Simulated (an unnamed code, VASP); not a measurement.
# MoSe2: VASP beside the unnamed code, part 2 of 2

One calculation is typed for both programs; each brings its own data sets. How far apart do they land? The cell is taken from a series of runs on this material, whose earlier steps may have relaxed, scaled, displaced or heated it; both programs get it as it stands.

VASP 6.6.1 and the unnamed code.

So far: The structure; VASP: relaxation of cell and atoms, PBE with D4.

**3. The unnamed code: relaxation of cell and atoms, PBE with D4**

Level of this step: the unnamed code beside VASP: Kohn-Sham DFT, plane waves, PBE with D4 (unnamed code).

The unnamed code runs on its default PAW (the set named soft_2) files.

The same cell, functional, mesh and smearing now go to the unnamed code, which takes its cutoff from its data sets.

input.yaml

```yaml
crystal:
  lattice:
    - [3.288, 0.0, 0.0]
    - [-1.644, 2.8474915276, 0.0]
    - [0.0, 0.0, 12.9]
  atoms:
    - { symbol: Mo, position: [0.3333333333, 0.6666666667, 0.25] }
    - { symbol: Mo, position: [0.6666666667, 0.3333333333, 0.75] }
    - { symbol: Se, position: [0.3333333333, 0.6666666667, 0.625] }
    - { symbol: Se, position: [0.6666666667, 0.3333333333, 0.125] }
    - { symbol: Se, position: [0.3333333333, 0.6666666667, 0.875] }
    - { symbol: Se, position: [0.6666666667, 0.3333333333, 0.375] }
kpoints:
  mp_grid: { grid: [9, 9, 2] }
hamiltonian:
  xc: pbe
  dispersion: d4
scf:
  occupations: { method: gaussian, width: 0.02 }
output:
  forces: true
  stress: true
  eigenvalues: true
relax:
  adjacent_minimum: "off"
  f_tol: 0.005
  max_steps: 60
  cell: { stress_tol: 0.03 }
```

Command:

```console
$ dft run input.yaml --threads 8 --pin off --max-ram 16384MiB --backend cpu --events-out ev --progress --plain --runs-dir out
```

Numbers of over 12 decimals in the logs are rounded to 6 here.

Log:

```text
Engine: dft, aarch64-unknown-linux-gnu
Pseudopotentials: kind: paw
Pseudopotential: Mo, paw, valence charge 14, recommended cutoff 420 eV (normal), Mo.paw
Pseudopotential: Se, paw, valence charge 16, recommended cutoff 420 eV (normal), Se.paw
Functional definition: PBE
  parameter kappa = 0.804
  parameter beta = 0.066725
  exchange = pbe_x(kappa = kappa, mu = beta*pi^2/3)
  correlation = pbe_c(beta = beta)
Crystal: 6 atoms, lattice volume = 120.777 Å³
Basis set: ecut = 420 eV, 2395 PW (Γ), exchange–correlation on 48×48×180 points (8 copies of the dense FFT grid, shifted against one another)
Bands: 56, of which v1, the nominal top of the filled ones, is band 46 counted from 1 (45 counted from 0)
Symmetry: 24 space group operations
Space group: P63/mmc (ITA 194), of the structure as read, at distance tolerance 4.9e-5 Å
k-points: 24 of 162
Non-local potential: Mo, projectors of the file, l = 0: 3, l = 1: 2, l = 2: 2, l = 3: 1
Non-local potential: Se, projectors of the file, l = 0: 2, l = 1: 2, l = 2: 3, l = 3: 1
PAW form: soft (Blöchl's): semilocal exchange-correlation on the pseudo side does not see the compensation charge
PAW one-centre angular grid: Mo, 590 points (default); XC on 64 Gauss nodes
PAW one-centre angular grid: Se, 590 points (default); XC on 64 Gauss nodes
Initial density: superposition of atomic densities (neutral atoms: chi_scale 0, normalization atom), corrected by the library's trained network
Initial wavefunctions: pseudopotential atomic-orbital guess
Functional: x = pbe(κ = 0.804, μ = 0.219515), c = pbe(β = 0.066725)
SCF iter   1: F=—  HF=-31795.031083 eV  |F-HF|=—  |Δ(HF+E_count)|=         —  Δρ=4.89e-3  dr2=7.76e-3  ethr=1.77e-3  ⟨swp⟩=6.5  Hψ=4771  notcnv=0  defer=1
preconditioner: auto → Resta (q_TF=auto, 2.607 Å⁻¹)  ε∞=6.3  [insulator: Δε(μ)=0.895 eV  Ē_g=8.801 eV  σ=0.020 eV  W_gap=1.00  n_scr=40 (ndim 8)  ℏωp=20.3 eV  f_vac=0.059  D(μ)=0.00/eV (n_scr^D=0)  ε∞_Penn≈6.3]
SCF iter   2: F=—  HF=-31795.040121 eV  |F-HF|=—  |Δ(HF+E_count)|=   9.04e-3  Δρ=2.81e-3  dr2=2.42e-3  ethr=8.44e-6  ⟨swp⟩=2.0  Hψ=2241  notcnv=0  defer=47
SCF iter   3: F=—  HF=-31795.044179 eV  |F-HF|=—  |Δ(HF+E_count)|=   4.06e-3  Δρ=9.51e-4  dr2=1.71e-3  ethr=2.63e-6  ⟨swp⟩=2.1  Hψ=1998  notcnv=0  defer=47
SCF iter   4: F=—  HF=-31795.044165 eV  |F-HF|=—  |Δ(HF+E_count)|=   1.36e-5  Δρ=1.13e-4  dr2=9.30e-6  ethr=1.85e-6  ⟨swp⟩=2.3  Hψ=1677  notcnv=0  defer=47
SCF iter   5: F=—  HF=-31795.044158 eV  |F-HF|=—  |Δ(HF+E_count)|=   7.34e-6  Δρ=3.45e-5  dr2=1.64e-6  ethr=1.01e-8  ⟨swp⟩=2.1  Hψ=2283  notcnv=0  defer=47
SCF iter   6: F=—  HF=-31795.044159 eV  |F-HF|=—  |Δ(HF+E_count)|=   1.25e-6  Δρ=9.28e-6  dr2=2.70e-7  ethr=1.79e-9  ⟨swp⟩=2.0  Hψ=1712  notcnv=0  defer=47
SCF iter   7: F=-31795.044159 eV  HF=-31795.044159 eV  |F-HF|=5.99e-9  |Δ(HF+E_count)|=   1.00e-7  Δρ=2.56e-6  dr2=1.32e-8  ethr=1.09e-10  ⟨swp⟩=8.5  Hψ=5279  notcnv=0
SCF 1 converged in 7 iterations: F = -31795.044159 eV  dr2 = 1.32e-8
  greatest PAW one-centre occupation: 1.000 electrons in one spin orbital (limit 2), on the Se atom at site 4 (counted from 0), in its partial waves of l = 2
relax step   1: F+E_penalty+E_count = -31795.04415908 eV  Δ(F+E_penalty+E_count) = +0.000e0 eV  max|allowed force component| = 1.097e0 eV/Å  Δτ_max = 0.0000 Å  P = +4.562 GPa  Ω = 120.777 Å³  (7 SCF iters, dr2 threshold 1.00e-7 eV, accepted)
[...]
relax step   4: F+E_penalty+E_count = -31795.17484701 eV  Δ(F+E_penalty+E_count) = -2.272e-3 eV  max|allowed force component| = 5.592e-3 eV/Å  Δτ_max = 0.0039 Å  P = -0.005 GPa  Ω = 119.219 Å³  energy of the carried Pulay correction = +2.187e-4 eV  (6 SCF iters, dr2 threshold 6.00e-7 eV, accepted)
[...]
relax step   5: F+E_penalty+E_count = -31795.17487339 eV  Δ(F+E_penalty+E_count) = -2.639e-5 eV  max|allowed force component| = 1.053e-3 eV/Å  Δτ_max = 0.0027 Å  P = +0.005 GPa  Ω = 119.378 Å³  energy of the carried Pulay correction = +1.963e-4 eV  (7 SCF iters, dr2 threshold 3.88e-9 eV, accepted)
[...]
relax step   6: F+E_penalty+E_count = -31795.17466927 eV  Δ(F+E_penalty+E_count) = +2.041e-4 eV  max|allowed force component| = 1.072e-3 eV/Å  Δτ_max = 0.0000 Å  P = +0.005 GPa  Ω = 119.378 Å³  stress off target by 9.34e-3 GPa  SCF on the basis re-selected at this cell (its energy is not comparable with the rows above)  (6 SCF iters)
basis re-selected at this cell: Δ(F+E_penalty+E_count) = +2.041e-4 eV, ΔP = +0.000 GPa vs the last step (what re-selecting the basis moved, of the pressure what is left beyond the Pulay correction that the steps carried, after the strain that the cell walked since its last selection, with what the two solves' SCF thresholds leave and, on support functions, any second-order correction that the steps lacked; it is no m [...]
SCF converged after 6 iterations
Free energy (F): -31795.174669 eV
Harris-Foulkes:  -31795.174669 eV  (|F-HF|=3.64e-12)
Internal energy: -31795.174669 eV  (E = F + TS)
E sigma→0 (E₀):  -31795.174669 eV
Fermi energy:    13.124576 eV
--- Per-component energies (eV) ---
  E_band       = -1605.590088
  E_kinetic    = 1360.388560
  E_local      = -11570.129792  (includes V_loc(G=0)·N_el)
  E_nonlocal   = -2095.739083
  E_hartree    = 5483.646442
  E_xc         = -786.444514
  E_vxc        = -854.389822  (∫ρ·V_xc dr)
  E_paw        = -14048.317861  (= ΣΔE_a)
  E_vpaw       = 586.989329  (= ΣTr[D̂ρ^β])
  E_aug_tail   = -0.002269  (compensation charges beyond the density's cutoff)
  E_ewald      = -10135.721887
  E_disp       = -2.854267  (pairwise vdW)
  E_smearing   = -0.000000  (= −TS)
  E_closure    = 0.000000  (closes the sum)
  Σ components = -31795.174669   (vs F -31795.174669, Δ=0.00e0)
--- Forces (eV/Å), atoms counted from 1 ---
  atom   1  Mo     0.00000000     0.00000000    -0.00000000
  atom   2  Mo     0.00000000     0.00000000     0.00000000
  atom   3  Se     0.00000000     0.00000000    -0.00107154
  atom   4  Se     0.00000000    -0.00000000    -0.00107154
  atom   5  Se     0.00000000     0.00000000     0.00107154
  atom   6  Se     0.00000000    -0.00000000     0.00107154
  max |Σ_I F_I| component: 1.62e-17 eV/Å
--- Stress (GPa, compression-positive) ---
        0.009343       0.000000       0.000000
        0.000000       0.009343      -0.000000
        0.000000      -0.000000      -0.002678
  P = ⅓ Tr σ = 0.0053 GPa (0.053 kbar)
--- Band table (eV; the first three rows and the last of 24) ---
  k-point 0: bands = [... 42 lower, 11.2190, 11.5301, 11.9636, 12.6847, 15.1659, 15.1659, 15.2478, 15.2478, ... 6 higher]
  k-point 1: bands = [... 42 lower, 11.1908, 11.1908, 12.5154, 12.5154, 15.1834, 15.1834, 15.1834, 15.1834, ... 6 higher]
  k-point 2: bands = [... 42 lower, 11.1788, 11.5687, 12.1007, 12.3823, 14.7707, 14.8179, 14.9244, 15.0091, ... 6 higher]
  k-point 23: bands = [... 42 lower, 10.0812, 10.0812, 12.2735, 12.2735, 13.8669, 13.8669, 14.7660, 14.7660, ... 6 higher]
--- Relaxed structure (5 steps of the walk, 4 accepted, 1 SCFs on fresh bases) ---
  F+E_penalty+E_count = -31795.17466927 eV   max|allowed force component| = 1.072e-3 eV/Å   (the final SCF, on the basis selected at the relaxed cell)
  cell:  # Å, volume = 119.3777 Å³
    - [3.280771, 0, 0]
    - [-1.640386, 2.841231, 0]
    - [0, 0, 12.806805]
  atoms:
    - { symbol: Mo, position: [0.333333, 0.666667, 0.250000] }
    - { symbol: Mo, position: [0.666667, 0.333333, 0.750000] }
    - { symbol: Se, position: [0.333333, 0.666667, 0.619319] }
    - { symbol: Se, position: [0.666667, 0.333333, 0.119319] }
    - { symbol: Se, position: [0.333333, 0.666667, 0.880681] }
    - { symbol: Se, position: [0.666667, 0.333333, 0.380681] }
```

Wall time 8.2 s (8 threads of Arm Neoverse V2, shared host); peak memory 0.67 GiB.

The column dr2 measures how far the density is from self-consistency, as an energy; F and HF (Harris–Foulkes) agree once it is small.

**4. Differences**

Known differences besides the potentials themselves: the data sets hold 92 valence electrons in the unnamed code (on its default PAW (the set named soft_2) files) and 52 in VASP; the cutoff is 420 eV in the unnamed code and 500 eV in VASP; the unnamed code adds a Pulay correction to the stress that steers its cell, VASP none. Total energies have different zeros and are not compared.

Both answers:

```csv
quantity,unnamed code,VASP,difference
volume (Å³),119.38,119.68,-0.25 %
"edge a after relaxation, in the typed setting (Å)",3.281,3.282,-0.05 %
"edge c after relaxation, in the typed setting (Å)",12.807,12.826,-0.15 %
```

**5. What came out**

```json
{
 "difference in volume (relaxation of cell and atoms, PBE with D4)": "-0.25 %"
}
```

What this shows: The difference in volume is -0.25 % (relaxation of cell and atoms, PBE with D4), within the 1.2 % picked in this series as the mark of a large difference, as far as the stopping tolerances let one tell. The data sets hold unlike numbers of valence electrons (92 in the unnamed code and 52 in VASP), so part of the differences may come from the potentials. 1 further pair of this series is not shown here. How closely two codes agree says nothing of how well the functional describes the real material.

[Lines on the potential files, build, host, timing and source positions are cut from VASP's logs without a mark.]

[Logs are printed without paths, hosts, clocks, repeated set-up lines and the standing remarks that a program may print on its own settings, such as how far it seeks lower states.]

[Hosts, paths, dates, database ids (printed as entryN), source tags and the programs' standing remarks are cut or masked in the printed files.]

[VASP runs that did not converge can be left out without a line of their own.]
